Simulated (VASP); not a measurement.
# MnAlGe (P4/nmm) in VASP: further runs

MnAlGe is run at these levels: PBEsol; tasks: single point.

All numbers are computed with VASP 6.6.1; they aren't measurements. Logs are shortened: lines on timing, memory, paths and dates and some standing lists are left out, and cuts for length are marked.

## 1. The cell of the first run

It takes space group P4/nmm (No. 129, tetragonal). The conventional cell has a = 3.914 Å, b = 3.914 Å, c = 5.933 Å, α = 90.00°, β = 90.00°, γ = 90.00°. Mn (site symmetry -4m2) has 4 Al at 2.54 Å and 4 Ge at 2.57 Å and 4 Mn at 2.77 Å within 3.4 Å. Al (site symmetry 4mm) has 4 Mn at 2.54 Å and 6 Ge at 2.65 to 3.28 Å within 3.4 Å. Ge (site symmetry 4mm) has 4 Mn at 2.57 Å and 6 Al at 2.65 to 3.28 Å within 3.4 Å.

## 2. Single point, PBEsol, collinear spin, ferromagnetic start

INCAR

```
SYSTEM = MnAlGe
ALGO = Normal ; EDIFF = 1E-6
ENCUT = 520 ; GGA = PS
ISIF = 2 ; ISMEAR = -1
ISPIN = 2 ; LASPH = .TRUE.
LCHARG = .TRUE. ; LELF = .TRUE.
LMAXMIX = 4 ; LORBIT = 11
LREAL = .FALSE. ; LVHAR = .TRUE.
LWAVE = .FALSE. ; MAGMOM = 0.345 0.345 0 0 0 0
NBANDS = 43 ; NELM = 150
NUPDOWN = 0.69 ; PREC = Accurate
SIGMA = 0.1
```

KPOINTS

```
k-points
0
G
  7 7 5
  0 0 0
```

POSCAR

```
MnAlGe
1.0
    3.9140000000      0.0000000000      0.0000000000
    0.0000000000      3.9140000000      0.0000000000
    0.0000000000      0.0000000000      5.9330000000
Mn Al Ge
2 2 2
Direct
    0.0000000000      0.0000000000      0.0000000000
    0.5000000000      0.5000000000      0.0000000000
    0.5000000000      0.0000000000      0.7270000000
    0.0000000000      0.5000000000      0.2730000000
    0.5000000000      0.0000000000      0.2800000000
    0.0000000000      0.5000000000      0.7200000000
```

Potentials or basis: VASP PAW PBE potentials, release 64 (Mn_pv, Al, Ge_d).

Launch:

```bash
$ cat potpaw_PBE.64/Mn_pv/POTCAR potpaw_PBE.64/Al/POTCAR potpaw_PBE.64/Ge_d/POTCAR > POTCAR
$ mpirun -np 1 vasp_std > vasp.out
```

OUTCAR:

```text
SYSTEM = MnAlGe
   EDIFF = 1E-6
   ENCUT = 520
   GGA = PS
   ISIF = 2
   ISMEAR = -1
   ISPIN = 2
   LASPH = .TRUE.
   LORBIT = 11
   LREAL = .FALSE.
   NELM = 150
   NUPDOWN = 0.69
   PREC = Accurate

 ion  position               nearest neighbor table
   1  0.000  0.000  0.000-   3 2.54   4 2.54   4 2.54   3 2.54   5 2.57   6 2.57   6 2.57   5 2.57
                             2 2.77   2 2.77   2 2.77   2 2.77
   2  0.500  0.500  0.000-   3 2.54   4 2.54   3 2.54   4 2.54   5 2.57   5 2.57   6 2.57   6 2.57
                             1 2.77   1 2.77   1 2.77   1 2.77
   3  0.500  0.000  0.727-   1 2.54   2 2.54   2 2.54   1 2.54   5 2.65   6 2.77   6 2.77   6 2.77
                             6 2.77
   4  0.000  0.500  0.273-   1 2.54   2 2.54   1 2.54   2 2.54   6 2.65   5 2.77   5 2.77   5 2.77
                             5 2.77
   5  0.500  0.000  0.280-   1 2.57   2 2.57   2 2.57   1 2.57   3 2.65   4 2.77   4 2.77   4 2.77
                             4 2.77
   6  0.000  0.500  0.720-   1 2.57   2 2.57   1 2.57   2 2.57   4 2.65   3 2.77   3 2.77   3 2.77
                             3 2.77

  LATTYP: Found a simple tetragonal cell.
 ALAT       =     3.9140000000
 C/A-ratio  =     1.5158405723

  Lattice vectors:

 A1 = (   3.9140000000,   0.0000000000,   0.0000000000)
 A2 = (   0.0000000000,   3.9140000000,   0.0000000000)
 A3 = (   0.0000000000,   0.0000000000,   5.9330000000)

Analysis of symmetry for initial positions (statically):
=====================================================================
 Subroutine PRICEL returns:
 Original cell was already a primitive cell.

 Routine SETGRP: Setting up the symmetry group for a
 simple tetragonal supercell.

 Subroutine GETGRP returns: Found 16 space group operations
 (whereof  8 operations were pure point group operations)
 out of a pool of 16 trial point group operations.

The static configuration has the point symmetry D_2d.
 The point group associated with its full space group is D_4h.

Analysis of symmetry for dynamics (positions and initial velocities):
=====================================================================
 Subroutine PRICEL returns:
 Original cell was already a primitive cell.

 Routine SETGRP: Setting up the symmetry group for a
 simple tetragonal supercell.

 Subroutine GETGRP returns: Found 16 space group operations
 (whereof  8 operations were pure point group operations)
 out of a pool of 16 trial point group operations.

The dynamic configuration has the point symmetry D_2d.
 The point group associated with its full space group is D_4h.

Analysis of structural, dynamic, and magnetic symmetry:
=====================================================================
 Subroutine PRICEL returns:
 Original cell was already a primitive cell.

 Routine SETGRP: Setting up the symmetry group for a
 simple tetragonal supercell.

 Subroutine GETGRP returns: Found 16 space group operations
 (whereof  8 operations were pure point group operations)
 out of a pool of 16 trial point group operations.

The overall configuration has the point symmetry D_2d.
 The point group associated with its full space group is D_4h.

 Subroutine INISYM returns: Found 16 space group operations
 (whereof  8 operations are pure point group operations),
 and found     1 'primitive' translations

----------------------------------------------------------------------------------------

                                     Primitive cell

  volume of cell :      90.8900

  direct lattice vectors                    reciprocal lattice vectors
     3.914000000  0.000000000  0.000000000     0.255493102  0.000000000  0.000000000
     0.000000000  3.914000000  0.000000000     0.000000000  0.255493102  0.000000000
     0.000000000  0.000000000  5.933000000     0.000000000  0.000000000  0.168548795

  length of vectors
     3.914000000  3.914000000  5.933000000     0.255493102  0.255493102  0.168548795

  position of ions in fractional coordinates (direct lattice)
     0.000000000  0.000000000  0.000000000
     0.500000000  0.500000000  0.000000000
     0.500000000  0.000000000  0.727000000
     0.000000000  0.500000000  0.273000000
     0.500000000  0.000000000  0.280000000
     0.000000000  0.500000000  0.720000000

  ion indices of the primitive-cell ions
   primitive index   ion index
[... 60 lines left out ...]
   k-points           NKPTS =     30   k-points in BZ     NKDIM =     30   number of bands    NBANDS=     43
   number of dos      NEDOS =    301   number of ions     NIONS =      6
   total plane-waves  NPLWV =  43200
   dimension x,y,z NGX =    30 NGY =   30 NGZ =   48
   dimension x,y,z NGXF=    60 NGYF=   60 NGZF=   96
   ions per type =               2   2   2
   NGX,Y,Z   is equivalent  to a cutoff of  12.74, 12.74, 13.45 a.u.
   NGXF,Y,Z  is equivalent  to a cutoff of  25.48, 25.48, 26.90 a.u.
 SYSTEM =  MnAlGe
   PREC   = accura    normal or accurate (medium, high low for compatibility)
   ISTART =      0    job   : 0-new  1-cont  2-samecut
   ICHARG =      2    charge: 1-file 2-atom 10-const
   ISPIN  =      2    spin polarized calculation?
   LNONCOLLINEAR =      F non collinear calculations
   LSORBIT =      F    spin-orbit coupling
   LASPH  =      T    aspherical Exc in radial PAW
   ENCUT  =  520.0 eV  38.22 Ry    6.18 a.u.   7.28  7.28 11.03*2*pi/ulx,y,z
   NELM   =    150;   NELMIN=  2; NELMDL= -5     # of ELM steps
   EDIFF  = 0.1E-05   stopping-criterion for ELM
   LREAL  =      F    real-space projection
   EDIFFG = 0.1E-04   stopping-criterion for IOM
   NSW    =      0    number of steps for IOM
   IBRION =     -1    ionic relax: 0-MD 1-quasi-New 2-CG
   NFREE  =      0    steps in history (QN), initial steepest desc. (CG)
   ISIF   =      2    stress and relaxation
   ISYM   =      2    0-nonsym 1-usesym 2-fastsym
   POTIM  = 0.5000    time-step for ionic-motion
   TEBEG  =    0.0;   TEEND  =   0.0 temperature during run
   PSTRESS=    0.0 pullay stress
   NELECT =      60.0000    total number of electrons
   NUPDOWN=       0.6900    fix difference up-down
   EMIN   =  10.00;   EMAX   =-10.00  energy-range for DOS
   EFERMI =   0.00;   METHOD = LEGACY
   ISMEAR =    -1;   SIGMA  =   0.10  broadening in eV -4-tet -1-fermi 0-gaus
   EFERMI_NEDOS =   21; number of points for ismear=-14 and -15
   IALGO  =     38    algorithm
   IMIX   =      4    mixing-type and parameters
     AMIX     =   0.40;   BMIX     =  1.00
     AMIX_MAG =   1.60;   BMIX_MAG =  1.00
  volume/ion in A,a.u.               =      15.15       102.23
  Fermi-wavevector in a.u.,A,eV,Ry     =   1.425454  2.693718 27.645943  2.031920
  Thomas-Fermi vector in A             =   2.545837
   LORBIT       =     11    0 simple, 1 ext, 2 COOP (PROOUT), +10 PAW based schemes
   GGA     = PS    functional components
   LHFCALC =     F    Hartree Fock is set to
   AEXX    =    0.0000 exact exchange contribution
   IVDW    =     0    specifies the selected vdW correction
   LEPSILON=     F    determine dielectric tensor
   LRPA    =     F    only Hartree local field effects (RPA)
 spin polarized calculation
  energy-cutoff  :      520.00
  volume of cell :       90.89
 maximum number of plane-waves:      2463
 NGX is ok and might be reduce to    30
   NGX = 15   NGY = 15   NGZ = 23

 number of electron      60.0000007 magnetization       0.6900001

 Free energy of the ion-electron system (eV)
  ---------------------------------------------------
  ext. energy  EPLUGINS =         0.00000000
  ---------------------------------------------------
  free energy    TOTEN  =       -38.25052202 eV

  energy without entropy =      -38.00967326  energy(sigma->0) =      -38.13009764

 E-fermi :   7.9608     XC(G=0): -11.6522

 val. band max:        7.9588864772   @ k =   0.2857   0.0000   0.0000
 cond. band min:       7.7797572216   @ k =   0.4286   0.4286   0.0000
 fundamental gap:     -0.1791292556
 Fermi energy:         7.7609338896

 spin component 1

 k-point     1 :       0.0000    0.0000    0.0000
  band No.  band energies     occupation
      1     -39.8401      1.00000
      2     -39.8269      1.00000
      3     -39.8269      1.00000
      4     -39.8096      1.00000
      5     -39.7009      1.00000
      6     -39.7009      1.00000
[... 1069 lines left out ...]
     41      12.9539      0.00000
     42      13.5306      0.00000

 [... further k-points ...]

 spin component 2

 k-point     1 :       0.0000    0.0000    0.0000
  band No.  band energies     occupation
      1     -39.4330      1.00000
      2     -39.4330      1.00000
      3     -39.3394      1.00000
      4     -39.3080      1.00000
      5     -39.3044      1.00000
      6     -39.3044      1.00000
[... 1069 lines left out ...]
     41      13.0432      0.00000
     42      13.6077      0.00000

 [... further k-points ...]

 [bands above 42 left out]

------------------------ aborting loop because EDIFF is reached ----------------------------------------

  FORCE on cell =-STRESS in cart. coord.  units (eV):
  Direction    XX          YY          ZZ          XY          YZ          ZX
  --------------------------------------------------------------------------------------
  -------------------------------------------------------------------------------------
  Total       -3.0493496     -3.0493496     -7.5954940      0.0000000      0.0000000      0.0000000
  in kB      -53.7528890    -53.7528890   -133.8907627      0.0000000      0.0000000      0.0000000
  external PRESSURE =     -80.4655136 kB  Pullay stress =       0.0000000 kB

 VOLUME and BASIS-vectors are now :
 -----------------------------------------------------------------------------
  energy-cutoff  :      520.00
  volume of cell :       90.89
      direct lattice vectors                 reciprocal lattice vectors
     3.914000000  0.000000000  0.000000000     0.255493102  0.000000000  0.000000000
     0.000000000  3.914000000  0.000000000     0.000000000  0.255493102  0.000000000
     0.000000000  0.000000000  5.933000000     0.000000000  0.000000000  0.168548795

 POSITION                                       TOTAL-FORCE (eV/Angst)
 -----------------------------------------------------------------------------------
      0.00000      0.00000      0.00000         0.000000      0.000000      0.000000
      1.95700      1.95700      0.00000        -0.000000      0.000000      0.000000
      1.95700      0.00000      4.31329         0.000000      0.000000     -0.156893
      0.00000      1.95700      1.61971         0.000000     -0.000000      0.156893
      1.95700      0.00000      1.66124         0.000000      0.000000     -0.806924
      0.00000      1.95700      4.27176         0.000000     -0.000000      0.806924
 -----------------------------------------------------------------------------------
    total drift:                                0.000000      0.000000      0.000000

  FREE ENERGIE OF THE ION-ELECTRON SYSTEM (eV)
  ---------------------------------------------------
  free  energy   TOTEN  =       -38.2505220177 eV

  energy  without entropy=      -38.0096732555  energy(sigma->0) =      -38.13009764

 total charge

# of ion       s       p       d       tot
------------------------------------------
    1        0.312   6.307   5.248  11.866
    2        0.312   6.307   5.248  11.866
    3        0.414   0.369   0.000   0.783
    4        0.414   0.369   0.000   0.783
    5        1.112   1.244  10.049  12.405
    6        1.112   1.244  10.049  12.405
--------------------------------------------------
tot          3.674  15.839  30.594  50.107

 magnetization (x)

# of ion       s       p       d       tot
------------------------------------------
    1        0.001  -0.001   0.409   0.409
    2        0.001  -0.001   0.409   0.409
    3       -0.004  -0.007   0.000  -0.012
    4       -0.004  -0.007   0.000  -0.012
    5       -0.003  -0.023  -0.000  -0.026
    6       -0.003  -0.023  -0.000  -0.026
--------------------------------------------------
tot         -0.012  -0.062   0.817   0.743
```

Run time: 3.2 min. Hardware: 1 thread of Oxide Virtual Turin-like, shared host; peak memory 0.31 GiB.

What came out:

| Item | Value |
| --- | --- |
| Free energy | -38.2505 eV |
| Pressure | -8.0 GPa |
| Largest force | 0.807 eV/Å |
| Net moment | 0.69 μB per cell |
| Site moments | Mn +0.41; Al -0.01; Ge -0.03 μB |
| Valence electrons inside the program's atomic spheres | Mn 11.87; Al 0.78; Ge 12.40 |

Forces on the atoms (eV/Å):
```
Mn   0.000  0.000  0.000
Mn   0.000  0.000  0.000
Al   0.000  0.000 -0.157
Al   0.000  0.000  0.157
Ge   0.000  0.000 -0.807
Ge   0.000  0.000  0.807
```

Caveat: the stress differs along the axes, from -13 to -5 GPa; the PAW data sets were made with another functional, which shifts forces and pressure a little; the total moment is fixed, so each spin has its own Fermi level and the state may be an excited one.

## 3. Single point, PBEsol, collinear spin, ferromagnetic start

INCAR

```
SYSTEM = MnAlGe
PREC     = Accurate       ! precision mode
ENCUT    = 520            ! plane-wave cutoff, eV
EDIFF    = 1E-7           ! SCF threshold, eV
ISMEAR   = -1             ! smearing method
SIGMA    = 0.1            ! smearing width, eV
LREAL    = .False.        ! projectors in reciprocal space
LASPH    = .True.         ! aspherical terms in the spheres
NELM     = 150            ! most SCF steps
ALGO     = Normal         ! electronic algorithm
ISIF     = 2              ! what is computed and relaxed
LWAVE    = .False.        ! write WAVECAR
LCHARG   = .True.         ! write CHGCAR
ISPIN    = 2              ! spin polarisation
MAGMOM   = 2.43 2.43 0 0 0 0 ! initial moments
LORBIT   = 11             ! projections on sites
NUPDOWN  = 4.86           ! fixed moment
LMAXMIX  = 4              ! l up to which the mixer works
GGA      = PS             ! functional
LELF     = .True.         ! ELF
LVHAR    = .True.       
NBANDS   = 43             ! bands
```

KPOINTS

```
Automatic mesh
0
Gamma
  7 7 5
  0 0 0
```

POSCAR is that of step 2.

Potentials or basis: VASP PAW PBE potentials, release 64 (Mn_pv, Al, Ge_d).

Launch:

```bash
$ cat potpaw_PBE.64/Mn_pv/POTCAR potpaw_PBE.64/Al/POTCAR potpaw_PBE.64/Ge_d/POTCAR > POTCAR
$ mpirun -np 1 vasp_std > vasp.out
```

Run time: 3.2 min. Hardware: 1 thread of Oxide Virtual Turin-like, shared host; peak memory 0.31 GiB.

The run converged. Its results:

```yaml
Free_energy: -38.5183 eV
Pressure: -2.1 GPa
Largest_force: 1.227 eV/Å
Net_moment: 4.86 μB per cell
Site_moments: Mn +2.40; Al -0.02; Ge -0.04 μB
Valence_electrons_inside_the_program's_atomic_spheres: Mn 11.85; Al 0.78; Ge 12.42
```

Forces in eV/Å, atoms in the order of the input:
```
Mn   0.000  0.000  0.000
Mn   0.000  0.000  0.000
Al   0.000  0.000 -1.227
Al   0.000  0.000  1.227
Ge   0.000  0.000  0.454
Ge   0.000  0.000 -0.454
```

Stress tensor (GPa, compression positive):
```
-1.84  0.00  0.00
 0.00 -1.84  0.00
 0.00  0.00 -2.54
```

Caveat: the PAW data sets were made with another functional, which shifts forces and pressure a little; the total moment is fixed, so each spin has its own Fermi level and the state may be an excited one.

(Part 1 of 2 ends here.)
